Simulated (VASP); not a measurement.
# RbH: from the relaxed cell to its vibrations

What lattice, stiffness and vibrations does RbH have at one level of theory? The starting structure is a measured crystal structure from the Crystallography Open Database. All runs use LDA.

Method: Kohn-Sham DFT with plane waves and PAW; LDA, in VASP 6.6.1.

## (1) Starting point

The structure is cubic, space group Fm-3m (No. 225). Conventional cell: a = 6.026 Å, b = 6.026 Å, c = 6.026 Å, α = 90.00°, β = 90.00°, γ = 90.00°. Rb has 6 H at 3.01 Å nearest. Nearest to H lie 6 Rb at 3.01 Å. Farther neighbours are not listed.

As a file:

```cif
data_structure
_symmetry_space_group_name_H-M 'P 1'
_symmetry_Int_Tables_number 1
_cell_length_a 4.2607
_cell_length_b 4.2607
_cell_length_c 4.2607
_cell_angle_alpha 60.000
_cell_angle_beta 60.000
_cell_angle_gamma 60.000
_cell_volume 54.69
loop_
_atom_site_label
_atom_site_type_symbol
_atom_site_fract_x
_atom_site_fract_y
_atom_site_fract_z
_atom_site_occupancy
Rb1 Rb 0.00000 0.00000 0.00000 1
H2 H 0.50000 0.50000 0.50000 1
```

## (2) Relaxation

This run starts from the cell of an earlier relaxation, which isn't shown; the restart sets up the plane waves anew.

The input, INCAR:

```
SYSTEM = RbH
PREC = Accurate
ENCUT = 500
EDIFF = 1E-07
NELM = 100
ISMEAR = 0
SIGMA = 0.03
LREAL = .FALSE.
ALGO = Normal
GGA = CA
NBANDS = 11
LORBIT = 11
LWAVE = .FALSE.
LCHARG = .FALSE.
KPAR = 4
IBRION = 2
NSW = 50
ISIF = 3
EDIFFG = -0.002
```

The input, POSCAR:

```
RbH
1.0
    0.0000000000      2.8928671574      2.8928671574
    2.8928671574      0.0000000000      2.8928671574
    2.8928671574      2.8928671574      0.0000000000
Rb H
1 1
Direct
    0.0000000000      0.0000000000      0.0000000000
    0.5000000000      0.5000000000      0.5000000000
```

The input, KPOINTS:

```
Automatic mesh
0
Gamma
6 6 6
0 0 0
```

PAW data sets: Rb_sv and H (LDA family, release 64).

On the command line:

```
mpirun -np 4 vasp_std
```

Log:

```text
[banner, memory and clock lines left out]
running    4 mpi-ranks, on    1 nodes
 distrk:  each k-point on    1 cores,    4 groups
 distr:  one band on    1 cores,    1 groups

 POSCAR found type information on POSCAR RbH
 POSCAR found :  2 types and       2 ions
 LDA part: xc-table for (Slater(with rela. corr.)+CA(PZ))
 , standard interpolation
 POSCAR, INCAR and KPOINTS ok, starting setup
 FFT: planning ... GRIDC
 FFT: planning ... GRID_SOFT
 FFT: planning ... GRID
 WAVECAR not read
 entering main loop
       N       E                     dE             d eps       ncg     rms          rms(c)
DAV:   1     0.329917744441E+02    0.32992E+02   -0.44202E+03   352   0.762E+02
DAV:   2    -0.373740388582E+01   -0.36729E+02   -0.35774E+02   410   0.136E+02
DAV:   3    -0.562147271308E+01   -0.18841E+01   -0.18807E+01   475   0.281E+01
DAV:   4    -0.567617706049E+01   -0.54704E-01   -0.54681E-01   457   0.429E+00
DAV:   5    -0.567938353401E+01   -0.32065E-02   -0.32064E-02   484   0.585E-01    0.432E+00
DAV:   6    -0.509516463897E+01    0.58422E+00   -0.45527E-01   396   0.292E+00    0.260E+00
DAV:   7    -0.495715742141E+01    0.13801E+00   -0.40460E-01   408   0.259E+00    0.142E+00
DAV:   8    -0.496517760245E+01   -0.80202E-02   -0.47129E-02   412   0.112E+00    0.340E-01
DAV:   9    -0.496399996243E+01    0.11776E-02   -0.18567E-03   406   0.233E-01    0.174E-01
DAV:  10    -0.496398866009E+01    0.11302E-04   -0.60802E-04   415   0.121E-01    0.144E-02
DAV:  11    -0.496399876495E+01   -0.10105E-04   -0.51189E-05   411   0.372E-02    0.293E-02
DAV:  12    -0.496399743859E+01    0.13264E-05   -0.99302E-06   433   0.125E-02    0.103E-02
DAV:  13    -0.496399708334E+01    0.35525E-06   -0.15209E-06   400   0.508E-03    0.260E-03
DAV:  14    -0.496399705086E+01    0.32485E-07   -0.20715E-07   386   0.171E-03
   1 F= -.49639971E+01 E0= -.49639971E+01  d E =-.496400E+01
 curvature:   0.00 expect dE= 0.000E+00 dE for cont linesearch  0.000E+00
 trial: gam= 0.00000 g(F)=  0.645E-62 g(S)=  0.562E-12 ort = 0.000E+00 (trialstep = 0.100E+01)
 search vector abs. value=  0.101E-09
 reached required accuracy - stopping structural energy minimisation
```

Wall time 2 s (4 MPI ranks of Intel Xeon 6975P-C (Granite Rapids), shared host); peak memory 0.55 GiB.

Lines that name or quote the potential files are left out of all logs, and their timing lines are given in words.

From OUTCAR (step 2):

```text
ion  position               nearest neighbor table
   1  0.000  0.000  0.000-   2 2.89   2 2.89   2 2.89   2 2.89   2 2.89   2 2.89
   2  0.500  0.500  0.500-   1 2.89   1 2.89   1 2.89   1 2.89   1 2.89   1 2.89

  LATTYP: Found a face centered cubic cell.
 ALAT       =     5.7857343148

 Subroutine GETGRP returns: Found 48 space group operations
 (whereof 48 operations were pure point group operations)

The static configuration has the point symmetry O_h .

 Found     16 irreducible k-points:

   k-points           NKPTS =     16   k-points in BZ     NKDIM =     16   number of bands    NBANDS=     11

   dimension x,y,z NGX =    30 NGY =   30 NGZ =   30
   dimension x,y,z NGXF=    60 NGYF=   60 NGZF=   60

   ENCUT  =  500.0 eV  36.75 Ry    6.06 a.u.   7.46  7.46  7.46*2*pi/ulx,y,z

   NELECT =      10.0000    total number of electrons

 k-points in reciprocal lattice and weights: Automatic mesh
   0.00000000  0.00000000  0.00000000       0.005
   0.16666667  0.00000000  0.00000000       0.037
   0.33333333  0.00000000  0.00000000       0.037
   0.50000000  0.00000000  0.00000000       0.019
   0.16666667  0.16666667  0.00000000       0.028
   0.33333333  0.16666667  0.00000000       0.111
   0.50000000  0.16666667  0.00000000       0.111
  -0.33333333  0.16666667  0.00000000       0.111
  -0.16666667  0.16666667  0.00000000       0.056
[...]
-0.33333333  0.33333333  0.16666667       0.111
  -0.33333333  0.50000000  0.16666667       0.056

 average (electrostatic) potential at core
       1 -38.0257       2 -33.5021

 E-fermi :  -0.6002

 k-point     1 :       0.0000    0.0000    0.0000
  band No.  band energies     occupation
      1     -26.8469      2.00000
      2     -10.7114      2.00000
      3     -10.7114      2.00000
      4     -10.7114      2.00000
      5      -3.0955      2.00000
      6       5.8543      0.00000
      7       5.8543      0.00000
      8       5.8543      0.00000
      9       6.3438      0.00000
     10       7.9450      0.00000
    ...

 k-point     2 :       0.1667    0.0000    0.0000
  band No.  band energies     occupation
      1     -26.8301      2.00000
      2     -10.9221      2.00000
      3     -10.7323      2.00000
      4     -10.7323      2.00000
      5      -2.6157      2.00000
      6       4.5965      0.00000
      7       5.9950      0.00000
      8       5.9950      0.00000
      9       6.1395      0.00000
     10       7.4406      0.00000
    ...

 k-point     3 :       0.3333    0.0000    0.0000
  band No.  band energies     occupation
      1     -26.7961      2.00000
      2     -11.3015      2.00000
      3     -10.7735      2.00000
      4     -10.7735      2.00000
      5      -1.5325      2.00000
      6       2.6581      0.00000
      7       5.5392      0.00000
      8       5.5392      0.00000
      9       6.6072      0.00000
     10       8.2894      0.00000
    ...

  Total       -0.0000028     -0.0000028     -0.0000028      0.0000000      0.0000000     -0.0000000
  in kB       -0.0000922     -0.0000922     -0.0000922      0.0000000      0.0000000     -0.0000000
  external PRESSURE =      -0.0000922 kB  Pullay stress =       0.0000000 kB

  energy-cutoff  :      500.00
  volume of cell :       48.42
      direct lattice vectors                 reciprocal lattice vectors
     0.000000000  2.892867157  2.892867157    -0.172838908  0.172838908  0.172838908
     2.892867157  0.000000000  2.892867157     0.172838908 -0.172838908  0.172838908
     2.892867157  2.892867157  0.000000000     0.172838908  0.172838908 -0.172838908

 POSITION                                       TOTAL-FORCE (eV/Angst)
 -----------------------------------------------------------------------------------
      0.00000      0.00000      0.00000        -0.000000     -0.000000     -0.000000
      2.89287      2.89287      2.89287         0.000000      0.000000      0.000000
 -----------------------------------------------------------------------------------
    total drift:                               -0.000000      0.000000      0.000000

  FREE ENERGIE OF THE ION-ELECTRON SYSTEM (eV)
  ---------------------------------------------------
  free  energy   TOTEN  =        -4.9639970509 eV

  energy  without entropy=       -4.9639970509  energy(sigma->0) =       -4.96399705

 reached required accuracy - stopping structural energy minimisation

 total charge
# of ion       s       p       d       tot
------------------------------------------
    1        1.950   5.324   0.033   7.307
    2        0.481   0.000   0.000   0.481
--------------------------------------------------
tot          2.430   5.325   0.033   7.788

[... 3 further parts left out ...]
```

CONTCAR:

```
RbH
   1.00000000000000
     0.0000000000000000    2.8928671574000000    2.8928671574000000
     2.8928671574000000    0.0000000000000000    2.8928671574000000
     2.8928671574000000    2.8928671574000000    0.0000000000000000
  Rb              H
     1     1
Direct
     0.0000000000000000    0.0000000000000000    0.0000000000000000
     0.5000000000000000    0.5000000000000000    0.5000000000000000
```

The run keeps the 48 symmetry operations of its start, so it cannot find a distortion of lower symmetry.

The relaxed cell holds 24.209 Å³ an atom, with a = 5.786 Å (-4.0 % against the database cell). Pressures at 0.985 and 1.015 times this volume, from two more relaxations that aren't shown, give a bulk modulus of 15.2 GPa.

## (3) Elastic constants

The input, INCAR:

```
SYSTEM = RbH
PREC = Accurate
ENCUT = 700
EDIFF = 1E-08
NELM = 100
ISMEAR = 0
SIGMA = 0.03
LREAL = .FALSE.
ALGO = Normal
GGA = CA
NBANDS = 11
LORBIT = 11
LWAVE = .FALSE.
LCHARG = .FALSE.
KPAR = 4
IBRION = 6
NFREE = 2
POTIM = 0.015
ISIF = 3
NSW = 1
```

POSCAR is that of step 2.

The input, KPOINTS:

```
Automatic mesh
0
Gamma
8 8 8
0 0 0
```

On the command line:

```
mpirun -np 4 vasp_std
```

Log:

```text
[... set-up lines as in an earlier step ...]
 entering main loop
       N       E                     dE             d eps       ncg     rms          rms(c)
DAV:   1     0.381350366567E+02    0.38135E+02   -0.53901E+03   638   0.995E+02
DAV:   2    -0.351587987386E+01   -0.41651E+02   -0.40188E+02   774   0.145E+02
DAV:   3    -0.561513714161E+01   -0.20993E+01   -0.20931E+01   856   0.314E+01
DAV:   4    -0.567910055067E+01   -0.63963E-01   -0.63926E-01   859   0.457E+00
[...]
DAV:  13    -0.496454037292E+01    0.46863E-06   -0.16042E-06   728   0.485E-03    0.257E-03
DAV:  14    -0.496454034076E+01    0.32151E-07   -0.21809E-07   744   0.181E-03    0.131E-03
DAV:  15    -0.496454034120E+01   -0.43713E-09   -0.10583E-08   629   0.474E-04
   1 F= -.49645403E+01 E0= -.49645403E+01  d E =-.177245E-15
[... from here on, the cycles between the ionic steps are left out ...]
   2 F= -.49635987E+01 E0= -.49635987E+01  d E =-.343288E-11
   3 F= -.49630451E+01 E0= -.49630451E+01  d E =-.152226E-29
   4 F= -.49635987E+01 E0= -.49635987E+01  d E =-.179032E-12
   5 F= -.49630451E+01 E0= -.49630451E+01  d E =-.138533E-11
   6 F= -.49635987E+01 E0= -.49635987E+01  d E =-.511179E-11
   7 F= -.49630451E+01 E0= -.49630451E+01  d E =-.138345E-11
   8 F= -.49642849E+01 E0= -.49642849E+01  d E =-.274041E-14
   9 F= -.49642849E+01 E0= -.49642849E+01  d E =-.263613E-14
  10 F= -.49642849E+01 E0= -.49642849E+01  d E =-.270232E-14
  11 F= -.49642849E+01 E0= -.49642849E+01  d E =-.270219E-14
  12 F= -.49642849E+01 E0= -.49642849E+01  d E =-.272765E-14
  13 F= -.49642849E+01 E0= -.49642849E+01  d E =-.254151E-14
  14 F= -.49644433E+01 E0= -.49644433E+01  d E =-.192740E-15
  15 F= -.49644433E+01 E0= -.49644433E+01  d E =-.192533E-15
  16 F= -.49644431E+01 E0= -.49644431E+01  d E =-.192641E-15
  17 F= -.49644431E+01 E0= -.49644431E+01  d E =-.192632E-15
 Finite differences progress:
  Degree of freedom:   8/  8
  Displacement:        2/  2
  Total:              16/ 16
```

The job ended after 85 s (4 MPI ranks; peak memory 1.4 GiB; 5.6 min of CPU time).

OUTCAR, selected parts (step 3):

```text
  Total        0.0151001      0.0138229      0.0138229      0.0000000      0.0000000      0.0000000
  in kB        0.4996589      0.4573974      0.4573974      0.0000000      0.0000000      0.0000000
  external PRESSURE =       0.4714845 kB  Pullay stress =       0.0000000 kB

 POSITION                                       TOTAL-FORCE (eV/Angst)
 -----------------------------------------------------------------------------------
      0.00000      0.00000      0.00000        -0.012949      0.000000      0.000000
      2.87787      2.89287      2.89287         0.012949      0.000000      0.000000
 -----------------------------------------------------------------------------------
    total drift:                                0.000014      0.000000      0.000000

  FREE ENERGIE OF THE ION-ELECTRON SYSTEM (eV)
  ---------------------------------------------------
  free  energy   TOTEN  =        -4.9644431028 eV

  energy  without entropy=       -4.9644431028  energy(sigma->0) =       -4.96444310

[... 3 further parts left out ...]
[key lines of the parts left out:]
E-fermi :  -0.6207
```

The last energy, forces and stress in OUTCAR belong to the last displaced cell, not to that of POSCAR.

The elastic tensor has C11 = 35.8, C12 = 4.5, C44 = 7.6 GPa; its Hill averages are a bulk modulus of 14.9 and a shear modulus of 10.2 GPa.

## (4) Modes of the relaxed cell

The input, INCAR:

```
SYSTEM = RbH
PREC = Accurate
ENCUT = 500
EDIFF = 1E-08
NELM = 100
ISMEAR = 0
SIGMA = 0.03
LREAL = .FALSE.
ALGO = Normal
GGA = CA
NBANDS = 11
LORBIT = 11
LWAVE = .FALSE.
LCHARG = .FALSE.
KPAR = 4
IBRION = 8
LEPSILON = .TRUE.
LPEAD = .TRUE.
ISIF = 2
```

POSCAR is that of step 3.

The input, KPOINTS:

```
Automatic mesh
0
Gamma
12 12 12
0 0 0
```

On the command line:

```
mpirun -np 4 vasp_std
```

Log:

```text
[... set-up lines as in an earlier step ...]
 entering main loop
       N       E                     dE             d eps       ncg     rms          rms(c)
DAV:   1     0.312118186709E+02    0.31212E+02   -0.44236E+03  1584   0.763E+02
DAV:   2    -0.398912104087E+01   -0.35201E+02   -0.34008E+02  1858   0.134E+02
DAV:   3    -0.562684673716E+01   -0.16377E+01   -0.16349E+01  2120   0.269E+01
DAV:   4    -0.567764299658E+01   -0.50796E-01   -0.50785E-01  2025   0.393E+00
[...]
DAV:  13    -0.496404161960E+01    0.39754E-06   -0.15928E-06  1796   0.478E-03    0.267E-03
DAV:  14    -0.496404159306E+01    0.26544E-07   -0.17820E-07  1795   0.157E-03    0.846E-04
DAV:  15    -0.496404159355E+01   -0.49090E-09   -0.74039E-09  1476   0.411E-04
   1 F= -.49640416E+01 E0= -.49640416E+01  d E =-.167280E-19
 Linear response reoptimize wavefunctions to high precision
DAV:   1    -0.496404159355E+01   -0.13642E-11   -0.14640E-10  1167   0.653E-05
 Linear response to external field (no local field effect), progress :
  Direction:   1
[...]
RMM:  14    -0.224328672751E+00    0.54001E-08    0.28959E-08  7918   0.261E-05    0.617E-07
 first order change of Fermi-energy  -0.24436E-03
 force on displaced ion       1 direction 1 :  -0.862   0.000   0.000
 Born effective charge ion    1 direction 1 :   1.031   0.000   0.000
 Linear response progress:
  Degree of freedom:   2/  2
       N       E                     dE             d eps       ncg     rms          rms(c)
RMM:   1    -0.153950051255E-01   -0.15395E-01   -0.85917E-03  7316   0.332E-01
RMM:   2    -0.152092102230E-01    0.18579E-03   -0.32402E-04  6382   0.672E-02    0.762E-02
RMM:   3    -0.155325168614E-01   -0.32331E-03   -0.10142E-04  6386   0.345E-02    0.432E-02
RMM:   4    -0.162104164664E-01   -0.67790E-03   -0.90628E-05  5904   0.344E-02    0.286E-03
[...]
RMM:  10    -0.162390169856E-01    0.14381E-07   -0.13921E-07  8591   0.767E-05    0.953E-06
RMM:  11    -0.162389520004E-01    0.64985E-07    0.46806E-08  8558   0.387E-05    0.732E-07
RMM:  12    -0.162389505118E-01    0.14885E-08   -0.56516E-08  8110   0.168E-05    0.800E-07
 first order change of Fermi-energy   0.84460E-03
 force on displaced ion       2 direction 1 :  -0.863   0.000   0.000
 Born effective charge ion    2 direction 1 :  -1.031   0.000   0.000
 Born effective charges drift removed
 Linear response finished
```

It took 98 s on 4 MPI ranks; peak memory 1.9 GiB; 6.5 min of CPU time.

Parts of OUTCAR (step 4):

```text
  Total       -0.0001215     -0.0001215     -0.0001215      0.0000000      0.0000000     -0.0000000
  in kB       -0.0040189     -0.0040189     -0.0040189      0.0000000      0.0000000     -0.0000000
  external PRESSURE =      -0.0040189 kB  Pullay stress =       0.0000000 kB

 POSITION                                       TOTAL-FORCE (eV/Angst)
 -----------------------------------------------------------------------------------
      0.00000      0.00000      0.00000         0.000000     -0.000000      0.000000
      2.89287      2.89287      2.89287        -0.000000      0.000000     -0.000000
 -----------------------------------------------------------------------------------
    total drift:                               -0.000000      0.000000      0.000000

 MACROSCOPIC STATIC DIELECTRIC TENSOR (including local field effects in DFT)
 ------------------------------------------------------
           3.139937    -0.000000     0.000000
          -0.000000     3.139937     0.000000
           0.000000    -0.000000     3.139937
 ------------------------------------------------------

 MACROSCOPIC STATIC DIELECTRIC TENSOR IONIC CONTRIBUTION
 ------------------------------------------------------
           4.601740     0.000000     0.000000
           0.000000     4.601740    -0.000000
           0.000000    -0.000000     4.601740
 ------------------------------------------------------

[... 1 part as in an earlier step ...]

[... 1 further part left out ...]
```

The zone-centre modes at 24.209 Å³ an atom are T1u 487.3 cm⁻¹.

(Part 1 of 2 ends here.)

[Lines on the potential files, build, host, timing and source positions are cut from VASP's logs without a mark.]

[Logs are printed without paths, hosts, clocks, repeated set-up lines and the standing remarks that a program may print on its own settings, such as how far it seeks lower states.]

[Hosts, paths, dates, database ids (printed as entryN), source tags and the programs' standing remarks are cut or masked in the printed files.]
